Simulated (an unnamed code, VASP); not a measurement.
# Bi in two plane-wave programs, part 2 of 2

Aim: how closely do two programs agree when they are given the same cell, functional and k mesh?

VASP 6.6.1 and the unnamed code.

So far: The structure; VASP: single point, PBE.

## 3. The unnamed code: single point, PBE

Level of this step: the unnamed code beside VASP: Kohn-Sham DFT, plane waves, PBE (unnamed code).

The unnamed code runs on its default PAW (the set named soft_2) files.

The same cell, functional, mesh and smearing now go to the unnamed code, which takes its cutoff from its data sets.

input.yaml

```yaml
crystal:
  lattice:
    - [9.4916425099, 0.0, 0.0]
    - [0.3912303335, 6.5601728912, 0.0]
    - [0.0, 0.0, 24.5259993567]
  atoms:
    - { symbol: Bi, position: [0.01611, 0.26611, 0.31476801] }
    - { symbol: Bi, position: [0.51611, 0.26611, 0.31476801] }
    - { symbol: Bi, position: [0.98389, 0.73389, 0.31476801] }
    - { symbol: Bi, position: [0.48389, 0.73389, 0.31476801] }
    - { symbol: Bi, position: [0.7392153336, 0.7562685148, 0.4041094507] }
    - { symbol: Bi, position: [0.2392153336, 0.7562685148, 0.4041094507] }
    - { symbol: Bi, position: [0.7607846664, 0.2437314852, 0.4041094507] }
    - { symbol: Bi, position: [0.2607846664, 0.2437314852, 0.4041094507] }
    - { symbol: Bi, position: [0.5079145975, 0.2810473432, 0.4961054431] }
    - { symbol: Bi, position: [0.0079145975, 0.2810473432, 0.4961054431] }
    - { symbol: Bi, position: [0.4920854025, 0.7189526568, 0.4961054431] }
    - { symbol: Bi, position: [0.9920854025, 0.7189526568, 0.4961054431] }
hamiltonian:
  xc: pbe
  pseudopotentials: { kind: paw }
kpoints:
  mp_grid: { grid: [2, 3, 1] }
scf:
  occupations: { method: methfessel_paxton, width: 0.1 }
  n_extra_bands: 7
efield:
  axis: 3
  dipole_correction: true
  ramp_width: 0.04
output:
  forces: true
  eigenvalues: true
```

Started as:

```
$ dft run input.yaml --threads 4 --pin off --max-ram 9216MiB --backend cpu --events-out ev --progress --plain --runs-dir out
```

Numbers of over 12 decimals in the logs are rounded to 6 here.

Output:

```text
scf.n_extra_bands = 7 over 90 filled bands (N_el = 180.0): the run solves 97 bands
Engine: dft, aarch64-unknown-linux-gnu
Pseudopotentials: kind: paw
Pseudopotential: Bi, paw, valence charge 15, recommended cutoff 420 eV (normal), Bi.paw
Functional definition: PBE
  parameter kappa = 0.804
  parameter beta = 0.066725
  exchange = pbe_x(kappa = kappa, mu = beta*pi^2/3)
  correlation = pbe_c(beta = beta)
Crystal: 12 atoms, lattice volume = 1527.156 Å³
Basis set: ecut = 420 eV, 29805 PW (Γ), exchange–correlation on 128×90×360 points (8 copies of the dense FFT grid, shifted against one another)
Bands: 97, of which v1, the nominal top of the filled ones, is band 90 counted from 1 (89 counted from 0)
Symmetry: 4 space group operations
Space group: P2 (ITA 3), of the structure as read, at distance tolerance 1.2e-4 Å
k-points: 4 of 6
Non-local potential: Bi, projectors of the file, l = 0: 2, l = 1: 2, l = 2: 2, l = 3: 2
PAW form: soft (Blöchl's): semilocal exchange-correlation on the pseudo side does not see the compensation charge
PAW one-centre angular grid: Bi, 590 points (default); XC on 64 Gauss nodes
Initial density: superposition of atomic densities (neutral atoms: chi_scale 0, normalization atom), corrected by the library's trained network
Initial wavefunctions: pseudopotential atomic-orbital guess
Functional: x = pbe(κ = 0.804, μ = 0.219515), c = pbe(β = 0.066725)
SCF iter   1: F=—  HF=-148755.544647 eV  |F-HF|=—  |Δ(HF+E_count)|=         —  Δρ=1.32e-3  dr2=1.00e-1  ethr=1.77e-3  p=0.009 e·Å  D=1.02e-3 V/Å  ΔV_dip=-0.02 eV  dr2_dipole=4.43e-5  V_vac-E_F(+/−)=4.38/4.40 eV  ⟨swp⟩=8.0  Hψ=1598  notcnv=0
efield: sawtooth ramp at fractional position 0.8854 (placed from the atoms, in the widest stretch of the axis that holds none; the zero of the levels goes with the place), width 0.0400; the density the first Hamiltonian is built on has a dipole p = 0.009 e·Å; the dipole correction subtracts the counter field D = 1.02e-3 V/Å, which shifts the + side's vacuum level by -0.02 eV against the − side's; the planar-averaged density in the ramp window peaks in size at 2.1e-6 e/Å³
preconditioner: auto → Resta (q_TF=auto, 1.910 Å⁻¹)  ε∞=2.4  [insulator: Δε(μ)=0.294 eV  Ē_g=6.229 eV  σ=0.100 eV  W_gap=1.06  n_scr=168 (ndim 8)  ℏωp=7.4 eV  f_vac=0.656  D(μ)=-0.97/eV (n_scr^D=0)  ε∞_Penn≈2.4  vacuum switching on, ρ_ref=2.8e-3 e/Å³]
SCF iter   2: F=—  HF=-148755.530216 eV  |F-HF|=—  |Δ(HF+E_count)|=   1.44e-2  S|Δr|=    0.00e0  Δρ=6.74e-4  dr2=1.21e-2  ethr=5.57e-5  p=0.001 e·Å  D=1.21e-4 V/Å  ΔV_dip=-0.00 eV  dr2_dipole=2.14e-4  V_vac-E_F(+/−)=4.28/4.28 eV  ⟨swp⟩=3.0  Hψ=898  notcnv=0  defer=1
SCF iter   3: F=—  HF=-148755.532193 eV  |F-HF|=—  |Δ(HF+E_count)|=   1.98e-3  S|Δr|=    0.00e0  Δρ=3.57e-4  dr2=2.08e-2  ethr=6.72e-6  p=0.016 e·Å  D=1.95e-3 V/Å  ΔV_dip=-0.05 eV  dr2_dipole=6.33e-3  V_vac-E_F(+/−)=4.23/4.27 eV  ⟨swp⟩=3.0  Hψ=718  notcnv=0  defer=1
SCF iter   4: F=—  HF=-148755.534663 eV  |F-HF|=—  |Δ(HF+E_count)|=   2.47e-3  S|Δr|=    0.00e0  Δρ=3.89e-4  dr2=5.06e-2  ethr=6.72e-6  p=-0.029 e·Å  D=-3.39e-3 V/Å  ΔV_dip=0.08 eV  dr2_dipole=1.69e-2  V_vac-E_F(+/−)=4.28/4.19 eV  ⟨swp⟩=2.0  Hψ=451  notcnv=0  defer=1  recentre
SCF iter   5: F=—  HF=-148755.531453 eV  |F-HF|=—  |Δ(HF+E_count)|=   3.21e-3  S|Δr|=    0.00e0  Δρ=9.19e-5  dr2=3.79e-4  ethr=6.72e-6  p=-0.001 e·Å  D=-9.23e-5 V/Å  ΔV_dip=0.00 eV  dr2_dipole=6.72e-5  V_vac-E_F(+/−)=4.22/4.21 eV  ⟨swp⟩=2.0  Hψ=442  notcnv=0  defer=1
SCF iter   6: F=—  HF=-148755.531548 eV  |F-HF|=—  |Δ(HF+E_count)|=   9.54e-5  S|Δr|=    0.00e0  Δρ=3.61e-5  dr2=3.04e-5  ethr=2.10e-7  p=-0.003 e·Å  D=-3.44e-4 V/Å  ΔV_dip=0.01 eV  dr2_dipole=1.23e-7  V_vac-E_F(+/−)=4.21/4.20 eV  ⟨swp⟩=2.0  Hψ=486  notcnv=0  defer=1
SCF iter   7: F=—  HF=-148755.531988 eV  |F-HF|=—  |Δ(HF+E_count)|=   4.40e-4  S|Δr|=    0.00e0  Δρ=8.83e-6  dr2=1.95e-6  ethr=1.69e-8  p=-0.003 e·Å  D=-3.64e-4 V/Å  ΔV_dip=0.01 eV  dr2_dipole=1.34e-8  V_vac-E_F(+/−)=4.21/4.20 eV  ⟨swp⟩=2.0  Hψ=503  notcnv=0  defer=2
SCF iter   8: F=—  HF=-148755.531991 eV  |F-HF|=—  |Δ(HF+E_count)|=   2.90e-6  S|Δr|=    0.00e0  Δρ=2.56e-6  dr2=1.22e-7  ethr=1.09e-9  p=-0.003 e·Å  D=-3.71e-4 V/Å  ΔV_dip=0.01 eV  dr2_dipole=5.81e-9  V_vac-E_F(+/−)=4.21/4.20 eV  ⟨swp⟩=2.0  Hψ=505  notcnv=0  defer=2
SCF iter   9: F=-148755.531991 eV  HF=-148755.531991 eV  |F-HF|=9.72e-9  |Δ(HF+E_count)|=   2.49e-7  S|Δr|=    0.00e0  Δρ=5.90e-7  dr2=7.38e-9  ethr=5.56e-11  p=-0.003 e·Å  D=-3.69e-4 V/Å  ΔV_dip=0.01 eV  dr2_dipole=8.35e-12  V_vac-E_F(+/−)=4.21/4.20 eV  ⟨swp⟩=13.0  Hψ=1828  notcnv=0
SCF 1 converged in 9 iterations: F = -148755.531991 eV  dr2 = 7.38e-9
  greatest PAW one-centre occupation: 0.988 electrons in one spin orbital (limit 2), on the Bi atom at site 7 (counted from 0), in its partial waves of l = 2
SCF converged after 9 iterations
Stability not checked: this state was not tested for a lower state beside it, because cold or Methfessel-Paxton smearing, or corrected tetrahedra, fill the levels in a way that the test cannot read (fill_not_monotonic; see scf.lower_state_search)
Free energy (F): -148755.531991 eV
Harris-Foulkes:  -148755.531991 eV  (|F-HF|=9.72e-9)
Internal energy: -148755.545660 eV  (E = F + TS)
E sigma→0 (E₀):  -148755.535408 eV
Entropy (-TS):   0.013668 eV (1.139 meV/atom)
Fermi energy:    -0.392194 eV
Step filling:    the computed levels leave a gap of 0.2632 eV = 2.6 smearing widths at the electron count; against every level under it full and every level over it empty, smearing changes F+E_penalty+E_count by +3.260 meV and its σ→0 estimate by -0.157 meV
Dipole field:    D = -0.000370 V/Å  (p = -0.003123 e·Å, saw-weighted, corrected)
Work function:   Φ+ = 4.2105 eV   Φ− = 4.2015 eV
Levels:          The Fermi level and band energies are counted from a zero that moves with the ramp; work functions are not
--- Per-component energies (eV) ---
  E_band       = -3084.837508
  E_kinetic    = 3618.250056
  E_local      = -123550.442540  (includes V_loc(G=0)·N_el)
  E_nonlocal   = 6712.860492
  E_hartree    = 57643.111291
  E_xc         = -1805.194892
  E_vxc        = -1717.164678  (∫ρ·V_xc dr)
  E_paw        = -127959.247659  (= ΣΔE_a)
  E_vpaw       = -3434.563225  (= ΣTr[D̂ρ^β])
  E_aug_tail   = -0.005215  (compensation charges beyond the density's cutoff)
  E_efield     = 0.000001  (sawtooth field / dipole correction)
  E_vefield    = -0.000722  (∫n·V_field dr)
  E_ewald      = 36585.122807
  E_smearing   = 0.013668  (= −TS)
  E_closure    = 0.000000  (closes the sum)
  Σ components = -148755.531991   (vs F -148755.531991, Δ=0.00e0)
--- Forces (eV/Å), atoms counted from 1 ---
  atom   1  Bi    -0.29224727     0.61431503    -0.01883207
  atom   2  Bi    -0.29224727     0.61431503    -0.01883207
  atom   3  Bi     0.29224727    -0.61431503    -0.01883207
  atom   4  Bi     0.29224727    -0.61431503    -0.01883207
  atom   5  Bi     0.00520049     0.02601103     0.01394045
  atom   6  Bi     0.00520049     0.02601103     0.01394045
  atom   7  Bi    -0.00520049    -0.02601103     0.01394045
  atom   8  Bi    -0.00520049    -0.02601103     0.01394045
  atom   9  Bi    -0.02068861     0.02965945     0.00488707
  atom  10  Bi    -0.02068861     0.02965945     0.00488707
  atom  11  Bi     0.02068861    -0.02965945     0.00488707
  atom  12  Bi     0.02068861    -0.02965945     0.00488707
  max |Σ_I F_I| component: 1.82e-5 eV/Å
--- Band table (eV) ---
  k-point 0: bands = [... 86 lower, -1.1581, -1.1240, -0.9547, -0.7034, 0.2721, 0.3879, 0.4261, 0.8180, ... 3 higher]
  k-point 1: bands = [... 86 lower, -1.1884, -0.8665, -0.7029, -0.5596, -0.2455, -0.2376, 0.2950, 0.4105, ... 3 higher]
  k-point 2: bands = [... 86 lower, -1.4472, -1.4472, -0.9640, -0.9640, 0.5695, 0.5695, 0.8685, 0.8685, ... 3 higher]
  k-point 3: bands = [... 86 lower, -1.0301, -1.0106, -0.7138, -0.5087, -0.0306, 0.0189, 0.3465, 0.4456, ... 3 higher]
```

The job ended after 13 s (4 threads of Arm Neoverse V2, shared host; peak memory 2.6 GiB).

In the SCF lines HF is the Harris–Foulkes energy and dr2 the Hartree energy of the density residual, in eV; the loop may stop once dr2 is under the threshold and the program's other checks hold. Hψ counts applications of the Hamiltonian.

## 4. Comparison

Known differences besides the potentials themselves: the cutoff is 420 eV in the unnamed code and 400 eV in VASP (PREC = Normal, projectors in real space); VASP leaves aspherical gradient terms in its spheres out (LASPH is not set), the unnamed code keeps them. Total energies have different zeros and are not compared.

The two programs side by side:

```csv
quantity,unnamed code,VASP,difference
gap on the k mesh (eV),0.263,0.261,+0.002
```

Forces on 7 of the 12 atoms, those with the largest forces and the largest differences (eV/Å; atoms numbered as in POSCAR):

```csv
atom,"unnamed code x, y, z","VASP x, y, z"
Bi1,"-0.292, 0.614, -0.019","-0.301, 0.607, -0.016"
Bi2,"-0.292, 0.614, -0.019","-0.301, 0.607, -0.016"
Bi3,"0.292, -0.614, -0.019","0.301, -0.607, -0.016"
Bi4,"0.292, -0.614, -0.019","0.301, -0.607, -0.016"
Bi9,"-0.021, 0.030, 0.005","-0.012, 0.012, -0.001"
Bi10,"-0.021, 0.030, 0.005","-0.012, 0.012, -0.001"
Bi12,"0.021, -0.030, 0.005","0.012, -0.012, -0.001"
```

The forces differ by 8.8 meV/Å r.m.s., which is 3.9 % of the r.m.s. force of 0.23 eV/Å (both taken over all components). A gap on the mesh is an upper bound, since the band edges may lie between its points; neither run holds spin-orbit coupling, which can move the band edges of a compound of Bi.

## 5. Summary of results

| Property | Result |
| --- | --- |
| r.m.s. force difference (single point, PBE) | 3.9 % of the r.m.s. force |

In words: The r.m.s. force difference is 3.9 % of the r.m.s. force (single point, PBE), beyond the 3 % picked in this series as the mark of a large difference. Such differences can come from data sets, numerical settings and the points named under the comparisons, not from the functional's error against experiment.

[Lines on the potential files, build, host, timing and source positions are cut from VASP's logs without a mark.]

[Logs are printed without paths, hosts, clocks, repeated set-up lines and the standing remarks that a program may print on its own settings, such as how far it seeks lower states.]

[Hosts, paths, dates, database ids (printed as entryN), source tags and the programs' standing remarks are cut or masked in the printed files.]
